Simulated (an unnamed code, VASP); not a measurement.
# Cs2AgAsF6 in two plane-wave programs

Wanted: the spread between two codes on one cell, functional and k mesh. The cell is taken from a series of runs on this material, whose earlier steps may have relaxed, scaled, displaced or heated it; both programs get it as it stands.

Program: the unnamed code. Level of theory: plane waves, with VASP 6.6.1 beside it; PBE. Results are calculated unless marked as measured.

**1. Set-up**

The structure is cubic, space group Fm-3m (No. 225). Conventional cell: a = 9.195 Å, b = 9.195 Å, c = 9.195 Å, α = 90.00°, β = 90.00°, γ = 90.00°. Nearest to Cs lie 12 F at 3.26 Å. Nearest to Ag lie 6 F at 2.51 Å. As has 6 F at 2.08 Å nearest. F has 1 As at 2.08 Å and 1 Ag at 2.51 Å and 4 Cs at 3.26 Å nearest. Farther neighbours and most contacts between anions are not listed.

Coordinates:

```cif
data_structure
_symmetry_space_group_name_H-M 'Fm-3m'
_symmetry_Int_Tables_number 225
_cell_length_a 9.1952
_cell_length_b 9.1952
_cell_length_c 9.1952
_cell_angle_alpha 90.000
_cell_angle_beta 90.000
_cell_angle_gamma 90.000
_cell_volume 777.47
loop_
_atom_site_label
_atom_site_type_symbol
_atom_site_symmetry_multiplicity
_atom_site_Wyckoff_symbol
_atom_site_fract_x
_atom_site_fract_y
_atom_site_fract_z
_atom_site_occupancy
Cs1 Cs 8 c 0.25000 0.25000 0.75000 1
Ag1 Ag 4 b 0.50000 0.00000 0.00000 1
As1 As 4 a 0.00000 0.00000 0.00000 1
F1 F 24 e 0.22672 0.00000 0.00000 1
```

**2. The unnamed code: dielectric response, PBE**

The unnamed code runs on its PAW soft_1 files.

The response to a field tests empty states and converges slowly with the mesh.

Contents of input.yaml:

```yaml
crystal:
  lattice:
    - [0.0, 4.5976094258, 4.5976094258]
    - [4.5976094258, 0.0, 4.5976094258]
    - [4.5976094258, 4.5976094258, 0.0]
  atoms:
    - { symbol: Cs, position: [0.75, 0.75, 0.75] }
    - { symbol: Cs, position: [0.25, 0.25, 0.25] }
    - { symbol: Ag, position: [0.5, 0.5, 0.5] }
    - { symbol: As, position: [0.0, 0.0, 0.0] }
    - { symbol: F, position: [0.77327897, 0.22672103, 0.22672103] }
    - { symbol: F, position: [0.22672103, 0.22672103, 0.77327897] }
    - { symbol: F, position: [0.22672103, 0.77327897, 0.77327897] }
    - { symbol: F, position: [0.22672103, 0.77327897, 0.22672103] }
    - { symbol: F, position: [0.77327897, 0.22672103, 0.77327897] }
    - { symbol: F, position: [0.77327897, 0.77327897, 0.22672103] }
kpoints:
  mp_grid: { grid: [4, 4, 4] }
hamiltonian:
  xc: pbe
  pseudopotentials: { kind: paw, paw: { folder: soft_1 } }
scf:
  occupations: { method: fixed }
dielectric: {}
```

Command:

```bash
$ dft run input.yaml --threads 2 --pin off --max-ram 92160MiB --backend cuda --events-out ev --progress --plain --runs-dir out --devices 1 --max-vram 13GiB
```

Numbers of over 12 decimals in the logs are rounded to 6 here.

The program printed:

```text
GPUs: using 1 of 1 available (devices: 1).
Engine: dft, x86_64-unknown-linux-gnu
Pseudopotentials: kind: paw
Pseudopotential: Cs, paw, valence charge 9, recommended cutoff 420 eV (normal), soft_1/Cs.paw
Pseudopotential: Ag, paw, valence charge 19, recommended cutoff 420 eV (normal), soft_1/Ag.paw
Pseudopotential: As, paw, valence charge 15, recommended cutoff 420 eV (normal), soft_1/As.paw
Pseudopotential: F, paw, valence charge 7, recommended cutoff 420 eV (normal), soft_1/F.paw
Functional definition: PBE
  parameter kappa = 0.804
  parameter beta = 0.066725
  exchange = pbe_x(kappa = kappa, mu = beta*pi^2/3)
  correlation = pbe_c(beta = beta)
device memory: the entry about to start is reckoned to put 2.8 GiB on a device that reports 61.3 GiB free (of which the cap on the GPU budget leaves the run 13.0 GiB)
GPU FFT provider: cuFFT
GPU libraries: cuBLAS 13.8.2, cuFFT 12.4.0, cuSOLVER 12.3.4
Crystal: 10 atoms, lattice volume = 194.369 Å³
Basis set: ecut = 420 eV, 3839 PW (Γ), exchange–correlation on 90×90×90 points (8 copies of the dense FFT grid, shifted against one another)
Bands: 57, of which v1, the nominal top of the filled ones, is band 47 counted from 1 (46 counted from 0)
Symmetry: 48 space group operations
k-points: 13 of 64 (irreducible under 8 space group operations, time reversal used)
Non-local potential: Cs, projectors of the file, l = 0: 3, l = 1: 2, l = 2: 2, l = 3: 2
Non-local potential: Ag, projectors of the file, l = 0: 3, l = 1: 2, l = 2: 2, l = 3: 1
Non-local potential: As, projectors of the file, l = 0: 2, l = 1: 2, l = 2: 3, l = 3: 1
Non-local potential: F, projectors of the file, l = 0: 2, l = 1: 2, l = 2: 1
PAW form: soft (Blöchl's): semilocal exchange-correlation on the pseudo side does not see the compensation charge
PAW one-centre angular grid: Cs, 194 points (default); XC on 64 Gauss nodes
PAW one-centre angular grid: Ag, 590 points (default); XC on 64 Gauss nodes
PAW one-centre angular grid: As, 590 points (default); XC on 64 Gauss nodes
PAW one-centre angular grid: F, 110 points (default); XC on 64 Gauss nodes
Initial density: superposition of atomic densities (chi_scale 0.1, normalization cell, long waves kept (reshape's long-wave potential 0.02 eV rms))
Initial wavefunctions: pseudopotential atomic-orbital guess
GPU buffer pool allocated for 91125 grid points (all kernels)
GPU transforms: local potential and band sums: pruned to the plane-wave sphere, on 45×45×45
Functional: x = pbe(κ = 0.804, μ = 0.219515), c = pbe(β = 0.066725)
SCF iter   1: F=—  HF=-28658.452672 eV  |F-HF|=—  |Δ(HF+E_count)|=         —  Δρ=1.69e-1  dr2=5.57e1  ethr=3.10e-3  ⟨swp⟩=4.8  Hψ=2422  notcnv=0  defer=74
preconditioner: auto → Resta (q_TF=auto, 2.417 Å⁻¹)  ε∞=4.3  [insulator: Δε(μ)=0.546 eV  Ē_g=12.438 eV  n_scr=58 (ndim 8)  ℏωp=22.6 eV  f_vac=0.022  ε∞_Penn≈4.3]
SCF iter   2: F=—  HF=-28645.530850 eV  |F-HF|=—  |Δ(HF+E_count)|=    1.29e1  Δρ=6.81e-2  dr2=6.11e0  ethr=3.10e-3  ⟨swp⟩=4.0  Hψ=1912  notcnv=0  defer=86
SCF iter   3: F=—  HF=-28644.206932 eV  |F-HF|=—  |Δ(HF+E_count)|=    1.32e0  Δρ=1.89e-2  dr2=1.26e0  ethr=3.10e-3  ⟨swp⟩=2.2  Hψ=1410  notcnv=0  defer=75
SCF iter   4: F=—  HF=-28643.849995 eV  |F-HF|=—  |Δ(HF+E_count)|=   3.57e-1  Δρ=5.88e-3  dr2=1.63e-1  ethr=1.34e-3  ⟨swp⟩=3.2  Hψ=1180  notcnv=0  defer=96
SCF iter   5: F=—  HF=-28643.804285 eV  |F-HF|=—  |Δ(HF+E_count)|=   4.57e-2  Δρ=2.39e-3  dr2=1.50e-2  ethr=1.73e-4  ⟨swp⟩=3.0  Hψ=1469  notcnv=0  defer=96
SCF iter   6: F=—  HF=-28643.804780 eV  |F-HF|=—  |Δ(HF+E_count)|=   4.96e-4  Δρ=8.57e-4  dr2=1.29e-3  ethr=1.59e-5  ⟨swp⟩=2.9  Hψ=1302  notcnv=0  defer=96
SCF iter   7: F=—  HF=-28643.804925 eV  |F-HF|=—  |Δ(HF+E_count)|=   1.45e-4  Δρ=3.60e-4  dr2=1.99e-4  ethr=1.37e-6  ⟨swp⟩=2.5  Hψ=1271  notcnv=0  defer=96
SCF iter   8: F=—  HF=-28643.804607 eV  |F-HF|=—  |Δ(HF+E_count)|=   3.18e-4  Δρ=9.82e-5  dr2=1.74e-5  ethr=2.11e-7  ⟨swp⟩=2.0  Hψ=1281  notcnv=0  defer=94
SCF iter   9: F=—  HF=-28643.804601 eV  |F-HF|=—  |Δ(HF+E_count)|=   6.51e-6  Δρ=1.91e-5  dr2=1.11e-6  ethr=1.86e-8  ⟨swp⟩=2.0  Hψ=1267  notcnv=0  defer=73
SCF iter  10: F=—  HF=-28643.805461 eV  |F-HF|=—  |Δ(HF+E_count)|=   8.60e-4  Δρ=3.72e-6  dr2=3.78e-8  ethr=1.18e-9  ⟨swp⟩=2.2  Hψ=1254  notcnv=0  defer=71
SCF iter  11: F=—  HF=-28643.805461 eV  |F-HF|=—  |Δ(HF+E_count)|=   6.40e-8  Δρ=1.14e-6  dr2=2.45e-9  ethr=4.02e-11  ⟨swp⟩=2.0  Hψ=1111  notcnv=0  defer=71
SCF iter  12: F=-28643.805461 eV  HF=-28643.805461 eV  |F-HF|=5.46e-11  |Δ(HF+E_count)|=   4.86e-9  Δρ=2.06e-7  dr2=6.29e-11  ethr=1.00e-12  ⟨swp⟩=10.7  Hψ=3555  notcnv=0
SCF 1 converged in 12 iterations: F = -28643.805461 eV  dr2 = 6.29e-11
  greatest PAW one-centre occupation: 1.001 electrons in one spin orbital (limit 2), on the Ag atom at site 2 (counted from 0), in its partial waves of l = 0
the response reads at least the filled bands of the reference SCF and the lowest empty band at each k-point, and that SCF's band table does not vouch for those bands. The notice of the band table in this run's record says why
device memory: the entry about to start is reckoned to put 1.2 GiB on a device that reports 66.3 GiB free (of which the cap on the GPU budget leaves the run 13.0 GiB)
NSCF: frozen V_eff on 1 k-points
[...]
DFPT response loops at Γ: preconditioner auto → Resta (q_TF=auto, 2.417 Å⁻¹)  ε∞=5.0 (no band partly filled); β = 1.00, the filter's whole step (`scf.mixing.beta` (0.50) is not read by the response loops at its default; to damp them type it under 1.00, their step now; it binds the ground state too); Broyden in place of MSR1
── the response to a field inside a basis, on 4×4×4 k-points: an SCF that follows is theirs, and a resumed run solves both again ──
device memory: the entry about to start is reckoned to put 0.4 GiB on a device that reports 60.5 GiB free (of which the cap on the GPU budget leaves the run 12.9 GiB)
GPU FFT provider: cuFFT
GPU libraries: cuBLAS 13.8.2, cuFFT 12.4.0, cuSOLVER 12.3.4
Bands: 48, of which v1, the nominal top of the filled ones, is band 47 counted from 1 (46 counted from 0)
k-points: 10 of 64 (irreducible under 12 space group operations)
Initial density: handed on by an earlier stage of this run
Initial wavefunctions: pseudopotential atomic-orbital guess (no wavefunctions were taken with the density)
GPU buffer pool allocated for 91125 grid points (all kernels)
GPU transforms: band sums: pruned to the plane-wave sphere, on 45×45×45
Eigensolver: Dense (10 Hₖ)
SCF iter   1: F=—  HF=-28643.347852 eV  |F-HF|=—  |Δ(HF+E_count)|=         —  Δρ=6.43e-4  dr2=2.44e-4  ethr=1.00e-1
preconditioner: auto → Resta (q_TF=auto, 2.417 Å⁻¹)  ε∞=5.6  [insulator: Δε(μ)=2.637 eV  Ē_g=10.828 eV  n_scr=58 (ndim 8)  ℏωp=23.2 eV  f_vac=0.073  ε∞_Penn≈5.6]
SCF iter   2: F=—  HF=-28643.347927 eV  |F-HF|=—  |Δ(HF+E_count)|=   7.51e-5  Δρ=3.21e-4  dr2=8.23e-5  ethr=2.60e-7
SCF iter   3: F=—  HF=-28643.347976 eV  |F-HF|=—  |Δ(HF+E_count)|=   4.89e-5  Δρ=1.20e-4  dr2=1.34e-5  ethr=8.75e-8
SCF iter   4: F=—  HF=-28643.347982 eV  |F-HF|=—  |Δ(HF+E_count)|=   5.98e-6  Δρ=3.40e-5  dr2=2.14e-6  ethr=1.43e-8
SCF iter   5: F=—  HF=-28643.347982 eV  |F-HF|=—  |Δ(HF+E_count)|=   2.49e-7  Δρ=1.31e-5  dr2=2.88e-7  ethr=2.28e-9
SCF iter   6: F=-28643.347982 eV  HF=-28643.347982 eV  |F-HF|=1.31e-8  |Δ(HF+E_count)|=   3.83e-7  Δρ=2.19e-6  dr2=1.87e-8  ethr=3.07e-10
SCF 1 converged in 6 iterations: F = -28643.347982 eV  dr2 = 1.87e-8
  greatest PAW one-centre occupation: 1.000 electrons in one spin orbital (limit 2), on the Ag atom at site 2 (counted from 0), in its partial waves of l = 0
device memory: the entry about to start is reckoned to put 0.1 GiB on a device that reports 58.4 GiB free (of which the cap on the GPU budget leaves the run 12.9 GiB)
device memory: the entry about to start is reckoned to put 2.2 GiB on a device that reports 58.2 GiB free (of which the cap on the GPU budget leaves the run 12.7 GiB)
DFPT response loops at Γ: preconditioner auto → Resta (q_TF=auto, 2.417 Å⁻¹)  ε∞=4.8 (no band partly filled); β = 1.00, the filter's whole step (`scf.mixing.beta` (0.50) is not read by the response loops at its default; to damp them type it under 1.00, their step now; it binds the ground state too); Broyden in place of MSR1
SCF converged after 12 iterations
Free energy (F): -28643.805461 eV
Harris-Foulkes:  -28643.805461 eV  (|F-HF|=5.46e-11)
Internal energy: -28643.805461 eV  (E = F + TS)
E sigma→0 (E₀):  -28643.805461 eV
Fermi energy:    5.276671 eV
--- Per-component energies (eV) ---
  E_band       = -965.656101
  E_kinetic    = 2033.630141
  E_local      = -10486.856022  (includes V_loc(G=0)·N_el)
  E_nonlocal   = 210.903332
  E_hartree    = 4741.960823
  E_xc         = -1049.062921
  E_vxc        = -1140.216309  (∫ρ·V_xc dr)
  E_paw        = -17320.896010  (= ΣΔE_a)
  E_vpaw       = -1067.043602  (= ΣTr[D̂ρ^β])
  E_aug_tail   = 0.004465  (compensation charges beyond the density's cutoff)
  E_ewald      = -6773.489267
  E_smearing   = -0.000000  (= −TS)
  E_closure    = -0.000000  (closes the sum)
  Σ components = -28643.805461   (vs F -28643.805461, Δ=0.00e0)
--- Band table (eV; the first three rows and the last of 13) ---
  k-point 0: bands = [... 43 lower, 3.5174, 3.5174, 4.2085, 4.2085, 8.9542, 9.0192, 9.0192, 9.0192, ... 6 higher]
  k-point 1: bands = [... 43 lower, 3.5447, 3.8552, 4.0736, 4.0736, 8.1227, 9.4325, 9.4325, 10.2124, ... 6 higher]
  k-point 2: bands = [... 43 lower, 3.5627, 3.9520, 3.9520, 4.2727, 7.7074, 9.9231, 9.9231, 11.0254, ... 6 higher]
  k-point 12: bands = [... 43 lower, 3.5734, 3.6265, 4.0241, 5.1772, 8.4854, 9.6205, 9.6205, 10.3310, ... 6 higher]
--- Dielectric response (ions clamped): 3 representative field directions + reference, inside a basis on a mesh of 64 k-points (Σ response iterations 18) ---
  ε∞ (high-frequency dielectric tensor):
        3.057950    -0.000000     0.000000
       -0.000000     3.057950    -0.000000
        0.000000    -0.000000     3.057950
  Born effective charges Z* (e; rows j = field, columns β = displacement):
    site 0:
         1.35069    0.00000   -0.00000
         0.00000    1.35069   -0.00000
         0.00000    0.00000    1.35069
    site 1:
         1.35069    0.00000    0.00000
         0.00000    1.35069   -0.00000
        -0.00000   -0.00000    1.35069
    site 2:
         1.63274    0.00000    0.00000
        -0.00000    1.63274    0.00000
         0.00000    0.00000    1.63274
    site 3:
         4.14208    0.00000    0.00000
         0.00000    4.14208   -0.00000
         0.00000    0.00000    4.14208
    site 4:
        -2.74681    0.00000    0.00000
         0.00000   -0.74564   -0.00000
        -0.00000   -0.00000   -0.74564
    site 5:
        -0.74564    0.00000    0.00000
        -0.00000   -0.74564   -0.00000
         0.00000   -0.00000   -2.74681
    site 6:
        -2.74681    0.00000    0.00000
         0.00000   -0.74564   -0.00000
        -0.00000    0.00000   -0.74564
    site 7:
        -0.74564   -0.00000   -0.00000
        -0.00000   -2.74681    0.00000
         0.00000   -0.00000   -0.74564
    site 8:
        -0.74564   -0.00000   -0.00000
        -0.00000   -2.74681    0.00000
         0.00000   -0.00000   -0.74564
    site 9:
        -0.74564    0.00000   -0.00000
        -0.00000   -0.74564    0.00000
        -0.00000    0.00000   -2.74681
  Z* charge neutrality: 1.774e-3 e pre-enforcement
  solved inside a basis spanned on kpoints, on 4×4×4 k-points, its susceptibility summed on 10×10×10: ε∞ is read to err by 8.3e-3, Z* by 2.9e-2 e (field_mesh: kpoints solves on kpoints); Z* is corrected for what the basis lacks
```

Elapsed: 49 s, on 1 × NVIDIA H100 80GB HBM3 (shared by up to 6 runs) with 2 threads of AMD EPYC 7R13 (Zen 3), shared host; peak memory 1.7 GiB.

The column dr2 measures how far the density is from self-consistency, as an energy; F and HF (Harris–Foulkes) agree once it is small.

[end of part 1 of 2]

[Lines on the potential files, build, host, timing and source positions are cut from VASP's logs without a mark.]

[Logs are printed without paths, hosts, clocks, repeated set-up lines and the standing remarks that a program may print on its own settings, such as how far it seeks lower states.]

[Hosts, paths, dates, database ids (printed as entryN), source tags and the programs' standing remarks are cut or masked in the printed files.]

[VASP runs that did not converge can be left out without a line of their own.]
